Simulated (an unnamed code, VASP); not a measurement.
# Cross-check of Al2O3 (partly crystallised Al2O3) between VASP and the unnamed code

Aim: how closely do two programs agree when they are given the same cell, functional and k mesh? The cell is taken from a series of runs on this material, whose earlier steps may have relaxed, scaled, displaced or heated it; both programs get it as it stands.

Method: plane waves, with VASP 6.6.1 beside it; PBE, in the unnamed code.

## Step 1: The starting structure

The cell holds 155 atoms: 62 Al and 93 O. Its edges and angles: a = 11.340 Å, b = 11.340 Å, c = 11.340 Å, α = 90.0°, β = 90.0°, γ = 90.0°. As first built, before any earlier steps moved the atoms or strained the cell (in the runner's words): 155 atoms (62 Al, 93 O) placed at random at 3.6 g/cm^3, melted at 5000 K for 10 ps at fixed volume with the Morse and Coulomb pair potential with partial charges (Pedone, Malavasi, Menziani, Cormack and Segre, J. Phys. Chem. B 110, 11780 (2006)). Quenched from 5000 K to 300 K at 20 K/ps and fixed volume, held 5 ps, then minimised at fixed cell.

## Step 2: unnamed code: single point, PBE

The unnamed code runs on its default PAW (the set named soft_2) files.

A single point takes one fixed geometry, so differences don't come from the geometry; what else differs is listed under the comparison.

File input.yaml:

```yaml
crystal:
  lattice:
    - [11.3402, 0.0, 0.0]
    - [0.0, 11.3402, 0.0]
    - [0.0, 0.0, 11.3402]
  atoms:
    - { symbol: Al, position: [0.14903, 0.92213, 0.63608] }
    - { symbol: Al, position: [0.11759, 0.45106, 0.62516] }
    - { symbol: Al, position: [0.52681, 0.09329, 0.45745] }
    - { symbol: Al, position: [0.04034, 0.9674, 0.18774] }
    - { symbol: Al, position: [0.01261, 0.68717, 0.7242] }
    - { symbol: Al, position: [0.50392, 0.74335, 0.21602] }
    - { symbol: Al, position: [0.54047, 0.02228, 0.1626] }
    - { symbol: Al, position: [0.61951, 0.22315, 0.65804] }
    - { symbol: Al, position: [0.65524, 0.05579, 0.89572] }
    - { symbol: Al, position: [0.30668, 0.80096, 0.4173] }
    - { symbol: Al, position: [0.75785, 0.30314, 0.84735] }
    - { symbol: Al, position: [0.40509, 0.25984, 0.30102] }
    - { symbol: Al, position: [0.77024, 0.96985, 0.37929] }
    - { symbol: Al, position: [0.89508, 0.70146, 0.29072] }
    - { symbol: Al, position: [0.39703, 0.64959, 0.01428] }
    - { symbol: Al, position: [0.29101, 0.0612, 0.40592] }
    - { symbol: Al, position: [0.92522, 0.03021, 0.70603] }
    - { symbol: Al, position: [0.75124, 0.14395, 0.12273] }
    - { symbol: Al, position: [0.0243, 0.09006, 0.44579] }
    - { symbol: Al, position: [0.54219, 0.47601, 0.17948] }
    - { symbol: Al, position: [0.01703, 0.83959, 0.4584] }
    - { symbol: Al, position: [0.68603, 0.59791, 0.33476] }
    - { symbol: Al, position: [0.58854, 0.54362, 0.55036] }
    - { symbol: Al, position: [0.25236, 0.54903, 0.82892] }
    - { symbol: Al, position: [0.25314, 0.80164, 0.81454] }
    - { symbol: Al, position: [0.90786, 0.61504, 0.00233] }
    - { symbol: Al, position: [0.1509, 0.19552, 0.63704] }
    - { symbol: Al, position: [0.37683, 0.53497, 0.35384] }
    - { symbol: Al, position: [0.50671, 0.28067, 0.02616] }
    - { symbol: Al, position: [0.91863, 0.88448, 0.97192] }
[... 119 atom lines left out ...]
    - { symbol: O, position: [0.11042, 0.80447, 0.74885] }
    - { symbol: O, position: [0.89699, 0.90214, 0.81022] }
    - { symbol: O, position: [0.24613, 0.91847, 0.92476] }
    - { symbol: O, position: [0.03355, 0.25231, 0.97442] }
    - { symbol: O, position: [0.9996, 0.95803, 0.57444] }
    - { symbol: O, position: [0.85852, 0.10204, 0.39909] }
kpoints:
  mp_grid: { grid: [1, 1, 1] }
hamiltonian:
  xc: pbe
scf:
  occupations: { method: fermi_dirac, width: 0.025 }
output:
  forces: true
  stress: true
  populations: true
  dos:
    method: { smearing: { sigma: 0.1 } }
    de: 0.1
    projected: { site_lists: { Al: [Al], O: [O] } }
  eigenvalues: true
  write_density: true
  write_potential: true
  volumetric_format: npy
```

Launch:

```sh
> dft run input.yaml --threads 4 --pin off --max-ram 8192MiB --backend cpu --events-out ev --progress --plain --runs-dir out
```

Numbers of over 12 decimals in the logs are rounded to 6 here.

The log of the run:

```text
Engine: dft, aarch64-unknown-linux-gnu
Pseudopotentials: kind: paw
Pseudopotential: Al, paw, valence charge 3, recommended cutoff 420 eV (normal), Al.paw
Pseudopotential: O, paw, valence charge 6, recommended cutoff 420 eV (normal), O.paw
Functional definition: PBE
  parameter kappa = 0.804
  parameter beta = 0.066725
  exchange = pbe_x(kappa = kappa, mu = beta*pi^2/3)
  correlation = pbe_c(beta = beta)
Crystal: 155 atoms, lattice volume = 1458.351 Å³
Basis set: ecut = 420 eV, 28425 PW (Γ), exchange–correlation on 160×160×160 points (8 copies of the dense FFT grid, shifted against one another)
Bands: 527, of which v1, the nominal top of the filled ones, is band 372 counted from 1 (371 counted from 0)
Symmetry: 1 space group operations
Space group: P1 (ITA 1), of the structure as read, at distance tolerance 1.1e-4 Å
k-points: 1
Non-local potential: Al, projectors of the file, l = 0: 2, l = 1: 2, l = 2: 1
Non-local potential: O, projectors of the file, l = 0: 2, l = 1: 2, l = 2: 1
PAW form: soft (Blöchl's): semilocal exchange-correlation on the pseudo side does not see the compensation charge
PAW one-centre angular grid: Al, 110 points (default); XC on 64 Gauss nodes
PAW one-centre angular grid: O, 110 points (default); XC on 64 Gauss nodes
Initial density: superposition of atomic densities (neutral atoms: chi_scale 0, normalization atom), corrected by the library's trained network
Initial wavefunctions: pseudopotential atomic-orbital guess
Functional: x = pbe(κ = 0.804, μ = 0.219515), c = pbe(β = 0.066725)
SCF iter   1: F=—  HF=-86309.139546 eV  |F-HF|=—  |Δ(HF+E_count)|=         —  Δρ=2.58e-3  dr2=2.02e-1  ethr=1.77e-3  ⟨swp⟩=7.0  Hψ=2536  notcnv=0  defer=46
preconditioner: auto → Resta (q_TF=auto, 2.439 Å⁻¹)  ε∞=3.6  [insulator: Δε(μ)=4.044 eV  Ē_g=16.328 eV  σ=0.025 eV  W_gap=1.00  n_scr=364 (ndim 8)  ℏωp=26.5 eV  f_vac=0.000  D(μ)=0.00/eV (n_scr^D=0)  ε∞_Penn≈3.6]
SCF iter   2: F=—  HF=-86309.123534 eV  |F-HF|=—  |Δ(HF+E_count)|=   1.60e-2  Δρ=1.29e-3  dr2=7.97e-2  ethr=2.72e-5  ⟨swp⟩=3.0  Hψ=984  notcnv=0  defer=149
SCF iter   3: F=—  HF=-86309.109281 eV  |F-HF|=—  |Δ(HF+E_count)|=   1.43e-2  Δρ=4.52e-4  dr2=7.30e-3  ethr=1.07e-5  ⟨swp⟩=2.0  Hψ=592  notcnv=0  defer=149
SCF iter   4: F=—  HF=-86309.107021 eV  |F-HF|=—  |Δ(HF+E_count)|=   2.26e-3  Δρ=1.72e-4  dr2=6.10e-4  ethr=9.81e-7  ⟨swp⟩=2.0  Hψ=607  notcnv=0  defer=149
SCF iter   5: F=—  HF=-86309.106935 eV  |F-HF|=—  |Δ(HF+E_count)|=   8.63e-5  Δρ=4.48e-5  dr2=3.24e-5  ethr=8.20e-8  ⟨swp⟩=2.0  Hψ=655  notcnv=0  defer=149
SCF iter   6: F=—  HF=-86309.104304 eV  |F-HF|=—  |Δ(HF+E_count)|=   2.63e-3  Δρ=1.53e-5  dr2=3.17e-6  ethr=4.36e-9  ⟨swp⟩=2.0  Hψ=899  notcnv=0  defer=149
SCF iter   7: F=—  HF=-86309.104304 eV  |F-HF|=—  |Δ(HF+E_count)|=   4.45e-8  Δρ=4.85e-6  dr2=2.99e-7  ethr=4.26e-10  ⟨swp⟩=2.0  Hψ=668  notcnv=0  defer=149
SCF iter   8: F=-86309.104304 eV  HF=-86309.104304 eV  |F-HF|=1.01e-8  |Δ(HF+E_count)|=   5.90e-8  Δρ=1.33e-6  dr2=2.08e-8  ethr=1.34e-11  ⟨swp⟩=20.0  Hψ=4434  notcnv=0
SCF 1 converged in 8 iterations: F = -86309.104304 eV  dr2 = 2.08e-8
  greatest PAW one-centre occupation: 0.866 electrons in one spin orbital (limit 2), on the O atom at site 86 (counted from 0), in its partial waves of l = 0
SCF converged after 8 iterations
Free energy (F): -86309.104304 eV
Harris-Foulkes:  -86309.104304 eV  (|F-HF|=1.01e-8)
Internal energy: -86309.104304 eV  (E = F + TS)
E sigma→0 (E₀):  -86309.104304 eV
Fermi energy:    9.307733 eV
--- Per-component energies (eV) ---
  E_band       = 209.609218
  E_kinetic    = 18217.685701
  E_local      = -33624.252009  (includes V_loc(G=0)·N_el)
  E_nonlocal   = 5033.537332
  E_hartree    = 12469.231152
  E_xc         = -9468.622416
  E_vxc        = -10745.921237  (∫ρ·V_xc dr)
  E_paw        = -43730.998036  (= ΣΔE_a)
  E_vpaw       = -3610.130102  (= ΣTr[D̂ρ^β])
  E_aug_tail   = 0.234228  (compensation charges beyond the density's cutoff)
  E_ewald      = -35205.920256
  E_smearing   = -0.000000  (= −TS)
  E_closure    = 0.000000  (closes the sum)
  Σ components = -86309.104304   (vs F -86309.104304, Δ=0.00e0)
--- Forces (eV/Å), atoms counted from 1 ---
  atom   1  Al     0.00262046     0.00055065    -0.00684446
  atom   2  Al     0.02116187     0.00953889    -0.00165148
  atom   3  Al     0.00109550    -0.00291812    -0.00139074
  atom   4  Al     0.01626797    -0.01636355    -0.00184666
  atom   5  Al     0.00074273     0.00399833    -0.00306556
  atom   6  Al    -0.00554223     0.01006075     0.00107346
  atom   7  Al     0.00226670    -0.00551362    -0.00341319
  atom   8  Al    -0.00678467    -0.01112753     0.00508213
  atom   9  Al    -0.01268911    -0.00247293     0.01010708
  atom  10  Al    -0.00481448     0.00107415    -0.00501880
  atom  11  Al     0.00443131     0.00071509    -0.01386302
  atom  12  Al    -0.01153782    -0.01112644    -0.00342727
[...]
--- Stress (GPa, compression-positive) ---
        5.506207       2.456537       0.844797
        2.456548      -2.213907       4.956020
        0.844802       4.956015       1.808004
  P = ⅓ Tr σ = 1.7001 GPa (17.001 kbar)
--- Band table (eV) ---
  k-point 0: bands = [... 368 lower, 7.0279, 7.0769, 7.1675, 7.3479, 11.2676, 12.9060, 12.9995, 13.1413, ... 151 higher]
--- Löwdin populations: 155 sites ---
  site symbol       q [e]
     0     Al      1.7015
     1     Al      1.7105
     2     Al      1.7381
     3     Al      1.6585
     4     Al      1.6387
     5     Al      1.6749
     6     Al      1.6908
     7     Al      1.6674
     8     Al      1.6476
     9     Al      1.6843
    10     Al      1.6998
    11     Al      1.7275
    12     Al      1.6278
    13     Al      1.6786
    14     Al      1.7270
    15     Al      1.6576
    16     Al      1.6946
    17     Al      1.7204
    18     Al      1.7159
    19     Al      1.7079
    20     Al      1.7233
    21     Al      1.7147
    22     Al      1.6629
    23     Al      1.7159
[...]
147      O      6.8048
   148      O      6.7752
   149      O      6.8350
   150      O      6.8105
   151      O      6.8261
   152      O      6.8243
   153      O      6.7963
   154      O      6.7952
  spilling = 0.008112 (of n_electrons = 744.000000)
```

Run time: 38 s. Hardware: 4 threads of Arm Neoverse V1, shared host; peak memory 2.2 GiB.

In the SCF lines HF is the Harris–Foulkes energy and dr2 the Hartree energy of the density residual, in eV; the loop may stop once dr2 is under the threshold and the program's other checks hold. Hψ counts applications of the Hamiltonian.

## Step 3: VASP: single point, PBE

The same cell, functional, mesh and smearing now go to VASP, with its own data sets.

Lines of VASP's logs that name or quote its potential files are left out.

File INCAR:

```
SYSTEM = Al2O3
PREC = Accurate
ENCUT = 600
EDIFF = 1E-06
NELM = 120
ISMEAR = -1
SIGMA = 0.025
LREAL = Auto
ALGO = Normal
GGA = PE
NBANDS = 480
LORBIT = 11
LWAVE = .FALSE.
LCHARG = .FALSE.
ISIF = 2
LASPH = .TRUE.
GGA_COMPAT = .FALSE.
EFERMI = MIDGAP
```

File POSCAR:

```
Al2O3
1.0
   11.3402000000      0.0000000000      0.0000000000
    0.0000000000     11.3402000000      0.0000000000
    0.0000000000      0.0000000000     11.3402000000
Al O
62 93
Direct
    0.1490300000      0.9221300000      0.6360800000
    0.1175900000      0.4510600000      0.6251600000
    0.5268100000      0.0932900000      0.4574500000
    0.0403400000      0.9674000000      0.1877400000
    0.0126100000      0.6871700000      0.7242000000
    0.5039200000      0.7433500000      0.2160200000
    0.5404700000      0.0222800000      0.1626000000
    0.6195100000      0.2231500000      0.6580400000
    0.6552400000      0.0557900000      0.8957200000
    0.3066800000      0.8009600000      0.4173000000
    0.7578500000      0.3031400000      0.8473500000
    0.4050900000      0.2598400000      0.3010200000
    0.7702400000      0.9698500000      0.3792900000
    0.8950800000      0.7014600000      0.2907200000
    0.3970300000      0.6495900000      0.0142800000
    0.2910100000      0.0612000000      0.4059200000
    0.9252200000      0.0302100000      0.7060300000
    0.7512400000      0.1439500000      0.1227300000
    0.0243000000      0.0900600000      0.4457900000
    0.5421900000      0.4760100000      0.1794800000
    0.0170300000      0.8395900000      0.4584000000
    0.6860300000      0.5979100000      0.3347600000
    0.5885400000      0.5436200000      0.5503600000
    0.2523600000      0.5490300000      0.8289200000
    0.2531400000      0.8016400000      0.8145400000
    0.9078600000      0.6150400000      0.0023300000
    0.1509000000      0.1955200000      0.6370400000
    0.3768300000      0.5349700000      0.3538400000
    0.5067100000      0.2806700000      0.0261600000
    0.9186300000      0.8844800000      0.9719200000
[... 119 atom lines left out ...]
    0.1104200000      0.8044700000      0.7488500000
    0.8969900000      0.9021400000      0.8102200000
    0.2461300000      0.9184700000      0.9247600000
    0.0335500000      0.2523100000      0.9744200000
    0.9996000000      0.9580300000      0.5744400000
    0.8585200000      0.1020400000      0.3990900000
```

File KPOINTS:

```
Automatic mesh
0
Gamma
1 1 1
0 0 0
```

Potentials, in the order of the species: Al and O (PBE family, release 64).

Launch:

```sh
> export OMP_NUM_THREADS=3
> mpirun -np 1 vasp_gam
```

The log of the run:

```text
[banner, memory and clock lines left out]
running    1 mpi-ranks, on    1 nodes
[...]
Offloading initialized ...    1 GPUs detected
[...]
LDA part: xc-table for (Slater+PW92), standard interpolation
 POSCAR, INCAR and KPOINTS ok, starting setup
[...]
entering main loop
       N       E                     dE             d eps       ncg     rms          rms(c)
DAV:   1     0.686044277898E+04    0.68604E+04   -0.48125E+05   968   0.174E+03
DAV:   2    -0.706082373071E+03   -0.75665E+04   -0.73096E+04  1200   0.390E+02
DAV:   3    -0.127205172421E+04   -0.56597E+03   -0.56194E+03  1144   0.110E+02
DAV:   4    -0.128182147651E+04   -0.97698E+01   -0.97347E+01  1136   0.159E+01
[...]
DAV:  16    -0.113991345922E+04    0.10548E-04   -0.36307E-05  1152   0.136E-02    0.106E-02
DAV:  17    -0.113991345838E+04    0.83372E-06   -0.14763E-05  1128   0.979E-03    0.612E-03
DAV:  18    -0.113991345821E+04    0.17273E-06   -0.61442E-06   976   0.429E-03
   1 F= -.11399135E+04 E0= -.11399135E+04  d E =0.000000E+00
```

Parts of OUTCAR (step 3):

```text
  FREE ENERGIE OF THE ION-ELECTRON SYSTEM (eV)
  ---------------------------------------------------
  free  energy   TOTEN  =     -1139.9134582099 eV

  energy  without entropy=    -1139.9134582099  energy(sigma->0) =    -1139.91345821
```

The run ends at a pressure of 1.31 GPa, with forces up to 0.049 eV/Å.

## Step 4: Comparison

Known differences besides the potentials themselves: the cutoff is 420 eV in the unnamed code and 600 eV in VASP (PREC = Accurate, projectors in real space). Total energies have different zeros and are not compared.

Compared:

```tsv
quantity	unnamed code	VASP	difference
pressure (GPa)	1.70	1.31	+0.39
gap on the k mesh (eV)	3.920	3.906	+0.013
```

The largest component of a force difference here is 21 meV/Å. A gap on the mesh is an upper bound, since the band edges may lie between its points.

## Step 5: Results

```
difference in gap on the k mesh (single point, PBE) : 0.013 eV
r.m.s. force difference (single point, PBE)         : 7.3 meV/Å
```

**Reading.** The r.m.s. force difference is 7.3 meV/Å (single point, PBE), within the 12 meV/Å picked in this series as the mark of a large difference. How closely two codes agree says nothing of how well the functional describes the real material.

[Lines on the potential files, build, host, timing and source positions are cut from VASP's logs without a mark.]

[Logs are printed without paths, hosts, clocks, repeated set-up lines and the standing remarks that a program may print on its own settings, such as how far it seeks lower states.]

[Hosts, paths, dates, database ids (printed as entryN), source tags and the programs' standing remarks are cut or masked in the printed files.]

[VASP runs that did not converge can be left out without a line of their own.]
